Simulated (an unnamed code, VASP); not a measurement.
**SrHfO3 in two plane-wave programs**

Wanted: the spread between two codes on one cell, functional and k mesh.

Calculated with the unnamed code; plane waves, with VASP 6.6.1 beside it; band structure at LDA and single point at LDA.

## (1) Starting point

It takes space group Pm-3m (No. 221, cubic). The conventional cell has a = 4.114 Å, b = 4.114 Å, c = 4.114 Å, α = 90.00°, β = 90.00°, γ = 90.00°. Nearest to Hf lie 6 O at 2.06 Å. Nearest to Sr lie 12 O at 2.91 Å. Nearest to O lie 2 Hf at 2.06 Å and 4 Sr at 2.91 Å. Farther neighbours and most contacts between anions are not listed.

## (2) VASP: band structure, LDA

The same path points are solved in both programs, so levels can be compared one by one.

Lines of VASP's logs that name or quote its potential files are left out.

INCAR reads:

```
SYSTEM = SrHfO3
PREC = Accurate
ENCUT = 440
EDIFF = 1E-08
NELM = 100
ISMEAR = 0
SIGMA = 0.01
LREAL = .FALSE.
ALGO = Normal
GGA = CA
NBANDS = 26
LASPH = .TRUE.
LORBIT = 11
LWAVE = .TRUE.
LCHARG = .FALSE.
KPAR = 8
```

POSCAR reads:

```
SrHfO3
1.0
    4.1138000000      0.0000000000      0.0000000000
    0.0000000000      4.1138000000      0.0000000000
    0.0000000000      0.0000000000      4.1138000000
Hf Sr O
1 1 3
Direct
    0.0000000000      0.0000000000      0.0000000000
    0.5000000000      0.5000000000      0.5000000000
    0.0000000000      0.0000000000      0.5000000000
    0.0000000000      0.5000000000      0.0000000000
    0.5000000000      0.0000000000      0.0000000000
```

KPOINTS reads:

```
Automatic mesh
0
Gamma
4 4 4
0 0 0
```

KPOINTS_OPT reads:

```
Line mode
12
Line-mode
Reciprocal
  0.00000000   0.00000000   0.00000000 GAMMA
  0.00000000   0.50000000   0.00000000 X

  0.00000000   0.50000000   0.00000000 X
  0.50000000   0.50000000   0.00000000 M

  0.50000000   0.50000000   0.00000000 M
  0.00000000   0.00000000   0.00000000 GAMMA

  0.00000000   0.00000000   0.00000000 GAMMA
  0.50000000   0.50000000   0.50000000 R

  0.50000000   0.50000000   0.50000000 R
  0.00000000   0.50000000   0.00000000 X

  0.50000000   0.50000000   0.00000000 M
  0.50000000   0.50000000   0.50000000 R
```

Potentials, in the order of the species: Hf_sv_GW, Sr_sv_GW and O_GW (LDA family, release 64).

Launch:

```console
$ mpirun -np 8 vasp_std
```

Numbers of over 12 decimals in the logs are rounded to 6 here.

Log:

```text
[banner, memory and clock lines left out]
running    8 mpi-ranks, on    1 nodes
 distrk:  each k-point on    1 cores,    8 groups
 distr:  one band on    1 cores,    1 groups

 POSCAR found type information on POSCAR HfSrO
 POSCAR found :  3 types and       5 ions
|                                                                             |
|           W    W    AA    RRRRR   N    N  II  N    N   GGGG   !!!           |
|           W    W   A  A   R    R  NN   N  II  NN   N  G    G  !!!           |
|           W    W  A    A  R    R  N N  N  II  N N  N  G       !!!           |
|           W WW W  AAAAAA  RRRRR   N  N N  II  N  N N  G  GGG   !            |
|           WW  WW  A    A  R   R   N   NN  II  N   NN  G    G                |
|           W    W  A    A  R    R  N    N  II  N    N   GGGG   !!!           |
|                                                                             |
|     For optimal performance we recommend to set                             |
|       NCORE = 2 up to number-of-cores-per-socket                            |
|     NCORE specifies how many cores store one orbital (NPAR=cpu/NCORE).      |
|     This setting can greatly improve the performance of VASP for DFT.       |
|     The default, NCORE=1 might be grossly inefficient on modern             |
|     multi-core architectures or massively parallel machines. Do your        |
|     Unfortunately you need to use the default for GW and RPA                |
|     calculations (for HF NCORE is supported but not extensively tested      |
|     yet).                                                                   |
|                                                                             |

 LDA part: xc-table for (Slater(with rela. corr.)+CA(PZ))
 , standard interpolation
 POSCAR, INCAR and KPOINTS ok, starting setup
 FFT: planning ... GRIDC
 FFT: planning ... GRID_SOFT
 FFT: planning ... GRID
 WAVECAR not read
 entering main loop
       N       E                     dE             d eps       ncg     rms          rms(c)
DAV:   1     0.355825714072E+03    0.35583E+03   -0.20378E+04   520   0.135E+03
DAV:   2    -0.406755430491E+02   -0.39650E+03   -0.38277E+03   738   0.510E+02
DAV:   3    -0.637789047205E+02   -0.23103E+02   -0.23021E+02   702   0.118E+02
DAV:   4    -0.642244597008E+02   -0.44555E+00   -0.44508E+00   782   0.171E+01
DAV:   5    -0.642363575750E+02   -0.11898E-01   -0.11897E-01   782   0.139E+00    0.787E+01
DAV:   6    -0.551931283437E+02    0.90432E+01   -0.45276E+01   760   0.538E+01    0.714E+01
DAV:   7    -0.547412406042E+02    0.45189E+00   -0.20101E+00   712   0.128E+01    0.613E+01
DAV:   8    -0.549900225708E+02   -0.24878E+00   -0.20073E+00   666   0.163E+01    0.678E+01
DAV:   9    -0.545730595489E+02    0.41696E+00   -0.98410E-01   622   0.112E+01    0.809E+00
DAV:  10    -0.545731933276E+02   -0.13378E-03   -0.17680E-02   692   0.106E+00    0.888E+00
DAV:  11    -0.545731711174E+02    0.22210E-04   -0.65790E-04   844   0.175E-01    0.827E+00
DAV:  12    -0.545732936235E+02   -0.12251E-03   -0.31015E-03   828   0.442E-01    0.449E+00
DAV:  13    -0.545728343523E+02    0.45927E-03   -0.54151E-04   590   0.162E-01    0.143E+00
DAV:  14    -0.545727501804E+02    0.84172E-04   -0.12883E-04   674   0.720E-02    0.622E-01
DAV:  15    -0.545727283827E+02    0.21798E-04   -0.67075E-05   644   0.540E-02    0.105E-01
DAV:  16    -0.545727287114E+02   -0.32870E-06   -0.96687E-06   800   0.164E-02    0.352E-02
DAV:  17    -0.545727288339E+02   -0.12251E-06   -0.75233E-07   688   0.583E-03    0.863E-02
DAV:  18    -0.545727287866E+02    0.47354E-07   -0.23220E-07   674   0.339E-03    0.198E-02
DAV:  19    -0.545727287836E+02    0.29713E-08   -0.95486E-08   762   0.209E-03
   1 F= -.54572729E+02 E0= -.54572729E+02  d E =-.399186E-29
 Start KPOINTS_OPT (optional k-point list driver)
k-point batch [1-10\72]
       N       E                     dE             ncg
DAV:   1    -0.192229345721E+03   -0.31749E+04      520
DAV:   2    -0.381443229918E+04   -0.36222E+04      840
DAV:   3    -0.403713045419E+04   -0.22270E+03      680
DAV:   4    -0.404530995899E+04   -0.81795E+01      868
DAV:   5    -0.404540056179E+04   -0.90603E-01      706
DAV:   6    -0.404540289882E+04   -0.23370E-02      778
DAV:   7    -0.404540292699E+04   -0.28177E-04      762
DAV:   8    -0.404540292829E+04   -0.12983E-05      754
DAV:   9    -0.404540292830E+04   -0.11236E-07      514
DAV:  10    -0.404540292830E+04   -0.46248E-09      482
[...]
k-point batch [71-72\72]
       N       E                     dE             ncg
DAV:   1     0.104558210585E+05   -0.29046E+04      104
DAV:   2     0.969546236074E+04   -0.76036E+03      156
DAV:   3     0.965340653925E+04   -0.42056E+02      152
DAV:   4     0.965236369882E+04   -0.10428E+01      152
DAV:   5     0.965231232629E+04   -0.51373E-01      168
DAV:   6     0.965231210682E+04   -0.21947E-03      128
DAV:   7     0.965231210062E+04   -0.62046E-05      160
DAV:   8     0.965231210041E+04   -0.21051E-06      152
DAV:   9     0.965231210040E+04   -0.43819E-08      128
 writing wavefunctions
```

Parts of OUTCAR (step 2):

```text
ion  position               nearest neighbor table
   1  0.000  0.000  0.000-   3 2.06   4 2.06   5 2.06   3 2.06   4 2.06   5 2.06
   2  0.500  0.500  0.500-
   3  0.000  0.000  0.500-   1 2.06   1 2.06
   4  0.000  0.500  0.000-   1 2.06   1 2.06
   5  0.500  0.000  0.000-   1 2.06   1 2.06

  LATTYP: Found a simple cubic cell.
 ALAT       =     4.1138000000

 Subroutine GETGRP returns: Found 48 space group operations
 (whereof 48 operations were pure point group operations)

The static configuration has the point symmetry O_h .

 Found     10 irreducible k-points:

   k-points           NKPTS =     10   k-points in BZ     NKDIM =     10   number of bands    NBANDS=     26

   dimension x,y,z NGX =    28 NGY =   28 NGZ =   28
   dimension x,y,z NGXF=    56 NGYF=   56 NGZF=   56

   ENCUT  =  440.0 eV  32.34 Ry    5.69 a.u.   7.04  7.04  7.04*2*pi/ulx,y,z

   NELECT =      40.0000    total number of electrons

 k-points in reciprocal lattice and weights: Automatic mesh
   0.00000000  0.00000000  0.00000000       0.016
   0.25000000  0.00000000  0.00000000       0.094
   0.50000000  0.00000000  0.00000000       0.047
   0.25000000  0.25000000  0.00000000       0.188
   0.50000000  0.25000000  0.00000000       0.188
   0.50000000  0.50000000  0.00000000       0.047
   0.25000000  0.25000000  0.25000000       0.125
   0.50000000  0.25000000  0.25000000       0.188
   0.50000000  0.50000000  0.25000000       0.094
   0.50000000  0.50000000  0.50000000       0.016

 average (electrostatic) potential at core
       1 -84.2684       2 -54.2848       3 -70.0931       4 -70.0931       5 -70.0931

 E-fermi :   4.1372

 k-point     1 :       0.0000    0.0000    0.0000
  band No.  band energies     occupation
    ...
     16       3.0642      2.00000
     17       3.0642      2.00000
     18       3.8280      2.00000
     19       3.8280      2.00000
     20       3.8280      2.00000
     21       7.6748      0.00000
     22       7.6748      0.00000
     23       7.6748      0.00000
     24       8.5429      0.00000
     25       8.9552      0.00000
    ...

 k-point     2 :       0.2500    0.0000    0.0000
  band No.  band energies     occupation
    ...
     16       2.5349      2.00000
     17       2.5349      2.00000
     18       2.6939      2.00000
     19       3.6937      2.00000
     20       3.6937      2.00000
     21       7.9211      0.00000
     22       8.9929      0.00000
     23       8.9929      0.00000
     24       9.5728      0.00000
     25       9.7715      0.00000
    ...

 k-point     3 :       0.5000    0.0000    0.0000
  band No.  band energies     occupation
    ...
     16       2.0227      2.00000
     17       2.0227      2.00000
     18       2.3773      2.00000
     19       3.6259      2.00000
     20       3.6259      2.00000
     21       8.2377      0.00000
     22      10.4462      0.00000
     23      10.5516      0.00000
     24      10.5516      0.00000
     25      10.6124      0.00000
    ...

  Total       -3.4650036     -3.4650036     -3.4650036     -0.0000000      0.0000000     -0.0000000
  in kB      -79.7415632    -79.7415632    -79.7415632     -0.0000000      0.0000000     -0.0000000
  external PRESSURE =     -79.7415632 kB  Pullay stress =       0.0000000 kB

  energy-cutoff  :      440.00
  volume of cell :       69.62
      direct lattice vectors                 reciprocal lattice vectors
     4.113800000  0.000000000  0.000000000     0.243084253  0.000000000  0.000000000
     0.000000000  4.113800000  0.000000000     0.000000000  0.243084253  0.000000000
     0.000000000  0.000000000  4.113800000     0.000000000  0.000000000  0.243084253

 POSITION                                       TOTAL-FORCE (eV/Angst)
 -----------------------------------------------------------------------------------
      0.00000      0.00000      0.00000         0.000000      0.000000      0.000000
      2.05690      2.05690      2.05690         0.000000      0.000000      0.000000
      0.00000      0.00000      2.05690         0.000000      0.000000      0.000000
      0.00000      2.05690      0.00000         0.000000      0.000000      0.000000
      2.05690      0.00000      0.00000         0.000000      0.000000      0.000000
 -----------------------------------------------------------------------------------
    total drift:                                0.000000      0.000000     -0.000000

  FREE ENERGIE OF THE ION-ELECTRON SYSTEM (eV)
  ---------------------------------------------------
  free  energy   TOTEN  =       -54.5727287836 eV

  energy  without entropy=      -54.5727287836  energy(sigma->0) =      -54.57272878

 total charge
# of ion       s       p       d       f       tot
--------------------------------------------------
    1        3.932   6.054   1.301   0.167  11.453
    2        2.230   5.903   0.244   0.024   8.401
    3        1.529   3.446   0.000   0.000   4.976
    4        1.529   3.446   0.000   0.000   4.976
    5        1.529   3.446   0.000   0.000   4.976
--------------------------------------------------
tot         10.750  22.295   1.545   0.191  34.782

[... 3 further parts left out ...]
```

The run ends at a pressure of -7.97 GPa.

## (3) the unnamed code: band structure, LDA

The unnamed code runs on its default PAW (the set named soft_2) files.

The same cell, functional (in two slightly different forms), mesh and smearing now go to the unnamed code, which takes its cutoff from its data sets.

input.yaml reads:

```yaml
crystal:
  lattice:
    - [4.1138, 0.0, 0.0]
    - [0.0, 4.1138, 0.0]
    - [0.0, 0.0, 4.1138]
  atoms:
    - { symbol: Hf, position: [0.0, 0.0, 0.0] }
    - { symbol: Sr, position: [0.5, 0.5, 0.5] }
    - { symbol: O, position: [0.0, 0.0, 0.5] }
    - { symbol: O, position: [0.0, 0.5, 0.0] }
    - { symbol: O, position: [0.5, 0.0, 0.0] }
hamiltonian:
  xc: lda
  pseudopotentials: { kind: paw }
kpoints:
  mp_grid: { grid: [4, 4, 4] }
  band_path:
    path:
      - [0.0, 0.0, 0.0]
      - [0.0, 0.09091, 0.0]
      - [0.0, 0.18182, 0.0]
      - [0.0, 0.31818, 0.0]
      - [0.0, 0.40909, 0.0]
      - [0.0, 0.5, 0.0]
      - [0.09091, 0.5, 0.0]
      - [0.22727, 0.5, 0.0]
      - [0.31818, 0.5, 0.0]
      - [0.45455, 0.5, 0.0]
      - [0.5, 0.5, 0.0]
      - [0.40909, 0.40909, 0.0]
      - [0.27273, 0.27273, 0.0]
      - [0.18182, 0.18182, 0.0]
      - [0.04545, 0.04545, 0.0]
      - [0.0, 0.0, 0.0]
      - [0.13636, 0.13636, 0.13636]
      - [0.22727, 0.22727, 0.22727]
      - [0.36364, 0.36364, 0.36364]
      - [0.45455, 0.45455, 0.45455]
      - [0.5, 0.5, 0.5]
      - [0.36364, 0.5, 0.36364]
      - [0.27273, 0.5, 0.27273]
      - [0.13636, 0.5, 0.13636]
      - [0.04545, 0.5, 0.04545]
      - [0.5, 0.5, 0.04545]
      - [0.5, 0.5, 0.13636]
      - [0.5, 0.5, 0.27273]
      - [0.5, 0.5, 0.36364]
      - [0.5, 0.5, 0.5]
    npoints: 1
scf:
  occupations: { method: gaussian, width: 0.01 }
  n_extra_bands: 8
output:
  forces: true
  stress: true
  eigenvalues: true
  write_density: true
  write_potential: true
  elf: true
  volumetric_format: npy
```

Launch:

```console
$ dft run input.yaml --threads 2 --pin off --max-ram 4608MiB --backend cpu --events-out ev --progress --plain --runs-dir out
```

Log:

```text
scf.n_extra_bands = 8 over 27 filled bands (N_el = 54.0): the run solves 35 bands
Engine: dft, aarch64-unknown-linux-gnu
Pseudopotentials: kind: paw
Pseudopotential: Hf, paw, valence charge 26, recommended cutoff 420 eV (normal), Hf.paw
Pseudopotential: Sr, paw, valence charge 10, recommended cutoff 420 eV (normal), Sr.paw
Pseudopotential: O, paw, valence charge 6, recommended cutoff 420 eV (normal), O.paw
Functional definition: SPW92
  exchange = slater_x
  correlation = pw_c
Crystal: 5 atoms, lattice volume = 69.619 Å³
Basis set: ecut = 420 eV, 1357 PW (Γ)
Bands: 35, of which v1, the nominal top of the filled ones, is band 27 counted from 1 (26 counted from 0)
Symmetry: 48 space group operations
Space group: Pm-3m (ITA 221), of the structure as read, at distance tolerance 4.1e-5 Å
k-points: 10 of 64
Non-local potential: Hf, projectors of the file, l = 0: 3, l = 1: 2, l = 2: 2, l = 3: 3
Non-local potential: Sr, projectors of the file, l = 0: 3, l = 1: 2, l = 2: 2
Non-local potential: O, projectors of the file, l = 0: 2, l = 1: 2, l = 2: 1
PAW form: soft (Blöchl's): semilocal exchange-correlation on the pseudo side does not see the compensation charge
PAW frozen core: Hf, regenerated for the run's functional, and the local potential with it (the file was generated under x = pbe(κ = 0.804, μ = 0.219515), c = pbe(β = 0.066725))
PAW frozen core: Sr, regenerated for the run's functional, and the local potential with it (the file was generated under x = pbe(κ = 0.804, μ = 0.219515), c = pbe(β = 0.066725))
PAW frozen core: O, regenerated for the run's functional, and the local potential with it (the file was generated under x = pbe(κ = 0.804, μ = 0.219515), c = pbe(β = 0.066725))
PAW one-centre angular grid: Hf, 590 points (default); XC on 64 Gauss nodes
PAW one-centre angular grid: Sr, 110 points (default); XC on 64 Gauss nodes
PAW one-centre angular grid: O, 110 points (default); XC on 64 Gauss nodes
Initial density: superposition of atomic densities (neutral atoms: chi_scale 0, normalization atom), corrected by the library's trained network
Initial wavefunctions: pseudopotential atomic-orbital guess
Functional: x = slater, c = lda
SCF iter   1: F=—  HF=-20596.518066 eV  |F-HF|=—  |Δ(HF+E_count)|=         —  Δρ=1.74e-2  dr2=1.95e-1  ethr=1.77e-3  ⟨swp⟩=7.8  Hψ=1516  notcnv=0
preconditioner: auto → Resta (q_TF=auto, 2.615 Å⁻¹)  ε∞=4.3  [insulator: Δε(μ)=3.319 eV  Ē_g=17.346 eV  σ=0.010 eV  W_gap=1.00  n_scr=18 (ndim 8)  ℏωp=31.5 eV  f_vac=0.016  D(μ)=0.00/eV (n_scr^D=0)  ε∞_Penn≈4.3]
SCF iter   2: F=—  HF=-20596.469062 eV  |F-HF|=—  |Δ(HF+E_count)|=   4.90e-2  Δρ=4.69e-3  dr2=4.97e-3  ethr=3.61e-4  ⟨swp⟩=2.2  Hψ=623  notcnv=0  defer=15
SCF iter   3: F=—  HF=-20596.467713 eV  |F-HF|=—  |Δ(HF+E_count)|=   1.35e-3  Δρ=2.17e-3  dr2=1.85e-3  ethr=9.21e-6  ⟨swp⟩=2.0  Hψ=589  notcnv=0  defer=20
SCF iter   4: F=—  HF=-20596.467458 eV  |F-HF|=—  |Δ(HF+E_count)|=   2.55e-4  Δρ=8.76e-4  dr2=3.42e-4  ethr=3.42e-6  ⟨swp⟩=2.1  Hψ=576  notcnv=0  defer=20
SCF iter   5: F=—  HF=-20596.467176 eV  |F-HF|=—  |Δ(HF+E_count)|=   2.82e-4  Δρ=2.16e-4  dr2=1.89e-5  ethr=6.34e-7  ⟨swp⟩=2.1  Hψ=566  notcnv=0  defer=20
SCF iter   6: F=—  HF=-20596.467167 eV  |F-HF|=—  |Δ(HF+E_count)|=   9.23e-6  Δρ=5.32e-5  dr2=2.30e-6  ethr=3.50e-8  ⟨swp⟩=2.1  Hψ=596  notcnv=0  defer=20
SCF iter   7: F=-20596.467167 eV  HF=-20596.467167 eV  |F-HF|=6.51e-8  |Δ(HF+E_count)|=   8.65e-8  Δρ=9.18e-6  dr2=9.32e-8  ethr=1.85e-10  ⟨swp⟩=13.3  Hψ=2817  notcnv=0
SCF 1 converged in 7 iterations: F = -20596.467167 eV  dr2 = 9.32e-8
  greatest PAW one-centre occupation: 0.998 electrons in one spin orbital (limit 2), on the Hf atom at site 0 (counted from 0), in its partial waves of l = 3
NSCF: frozen V_eff on 30 k-points
SCF converged after 7 iterations
Free energy (F): -20596.467167 eV
Harris-Foulkes:  -20596.467167 eV  (|F-HF|=6.51e-8)
Internal energy: -20596.467167 eV  (E = F + TS)
E sigma→0 (E₀):  -20596.467167 eV
Fermi energy:    12.407563 eV
--- Per-component energies (eV) ---
  E_band       = -138.579187
  E_kinetic    = 1190.462163
  E_local      = -8272.047711  (includes V_loc(G=0)·N_el)
  E_nonlocal   = -875.074478
  E_hartree    = 3634.115931
  E_xc         = -687.752640
  E_vxc        = -709.542329  (∫ρ·V_xc dr)
  E_paw        = -9725.292499  (= ΣΔE_a)
  E_vpaw       = 1259.371913  (= ΣTr[D̂ρ^β])
  E_aug_tail   = 0.007594  (compensation charges beyond the density's cutoff)
  E_ewald      = -5863.927668
  E_core_change = 3.042142  (= ΣΔE_core)
  E_smearing   = -0.000000  (= −TS)
  E_closure    = -0.000000  (closes the sum)
  Σ components = -20596.467167   (vs F -20596.467167, Δ=0.00e0)
--- Forces (eV/Å), atoms counted from 1 ---
  atom   1  Hf    -0.00000000     0.00000000    -0.00000000
  atom   2  Sr     0.00000000    -0.00000000     0.00000000
  atom   3  O      0.00000000    -0.00000000     0.00000000
  atom   4  O      0.00000000     0.00000000    -0.00000000
  atom   5  O     -0.00000000    -0.00000000     0.00000000
  max |Σ_I F_I| component: 4.56e-29 eV/Å
--- Stress (GPa, compression-positive) ---
       -5.706575      -0.000000       0.000000
       -0.000000      -5.706575       0.000000
        0.000000       0.000000      -5.706575
  P = ⅓ Tr σ = -5.7066 GPa (-57.066 kbar)
--- Band table (eV; the first three rows and the last of 10) ---
  k-point 0: bands = [... 23 lower, 9.6143, 10.3999, 10.3999, 10.3999, 14.2258, 14.2258, 14.2258, 15.0637, ... 4 higher]
  k-point 1: bands = [... 23 lower, 9.0809, 9.2488, 10.2636, 10.2636, 14.4719, 15.5388, 15.5388, 16.1047, ... 4 higher]
  k-point 2: bands = [... 23 lower, 8.5583, 8.9371, 10.1940, 10.1940, 14.7881, 16.9805, 17.0900, 17.0900, ... 4 higher]
  k-point 9: bands = [... 23 lower, 7.0667, 10.5894, 10.5894, 10.5894, 16.7512, 16.7512, 16.7512, 18.7187, ... 4 higher]
```

Elapsed: 3.5 s, on 2 threads of Arm Neoverse N1, shared host; peak memory 0.33 GiB.

## (4) Side by side

Known differences besides the PAW data sets themselves: the two LDA forms differ slightly; the data sets hold 54 valence electrons in the unnamed code (default PAW (the set named soft_2) files) and 40 in VASP; the cutoff is 420 eV in the unnamed code and 440 eV in VASP; the unnamed code makes its cores anew for this functional, VASP keeps those of its LDA data sets. Total energies have different zeros and are not compared.

The two programs side by side:

| quantity | unnamed code | VASP | difference |
| --- | --- | --- | --- |
| gap over the path points (eV) | 3.636 | 3.615 | +0.022 |

Levels at points of the path, from each program's valence-band top (eV; 4 filled, then empty):

| k (reciprocal lattice) | unnamed code | VASP |
| --- | --- | --- |
| 0.000 0.000 0.000 | -0.97 -0.19 -0.19 -0.19 3.64 3.64 3.64 | -1.00 -0.23 -0.23 -0.23 3.62 3.62 3.62 |
| 0.000 0.091 0.000 | -1.04 -0.48 -0.22 -0.22 3.67 3.85 3.85 | -1.06 -0.52 -0.26 -0.26 3.65 3.83 3.83 |
| 0.000 0.182 0.000 | -1.20 -1.11 -0.28 -0.28 3.77 4.41 4.41 | -1.22 -1.16 -0.33 -0.33 3.75 4.39 4.39 |
| 0.000 0.318 0.000 | -1.71 -1.48 -0.36 -0.36 4.00 5.52 5.52 | -1.73 -1.50 -0.40 -0.40 3.98 5.51 5.51 |
| 0.000 0.409 0.000 | -1.92 -1.60 -0.39 -0.39 4.14 6.20 6.20 | -1.93 -1.64 -0.43 -0.43 4.12 6.19 6.19 |
| 0.000 0.500 0.000 | -2.03 -1.65 -0.40 -0.40 4.20 6.39 6.50 | -2.04 -1.68 -0.43 -0.43 4.18 6.39 6.49 |
| 0.091 0.500 0.000 | -1.89 -1.34 -0.64 -0.46 4.39 6.29 6.48 | -1.91 -1.35 -0.68 -0.50 4.37 6.28 6.47 |
| 0.227 0.500 0.000 | -1.69 -1.26 -0.67 -0.63 5.20 6.35 6.44 | -1.72 -1.29 -0.70 -0.64 5.18 6.34 6.43 |
| 0.318 0.500 0.000 | -1.55 -1.38 -0.78 -0.31 5.82 6.43 6.58 | -1.57 -1.41 -0.81 -0.31 5.80 6.42 6.57 |
| 0.455 0.500 0.000 | -1.42 -1.41 -0.86 -0.09 6.39 6.43 6.72 | -1.44 -1.43 -0.89 -0.09 6.38 6.42 6.71 |

Among the levels compared (up to four filled and three empty ones at each point), filled levels agree within 44 meV and empty ones within 22 meV.

[end of part 1 of 2]

[Lines on the potential files, build, host, timing and source positions are cut from VASP's logs without a mark.]

[Logs are printed without paths, hosts, clocks, repeated set-up lines and the standing remarks that a program may print on its own settings, such as how far it seeks lower states.]

[Hosts, paths, dates, database ids (printed as entryN), source tags and the programs' standing remarks are cut or masked in the printed files.]
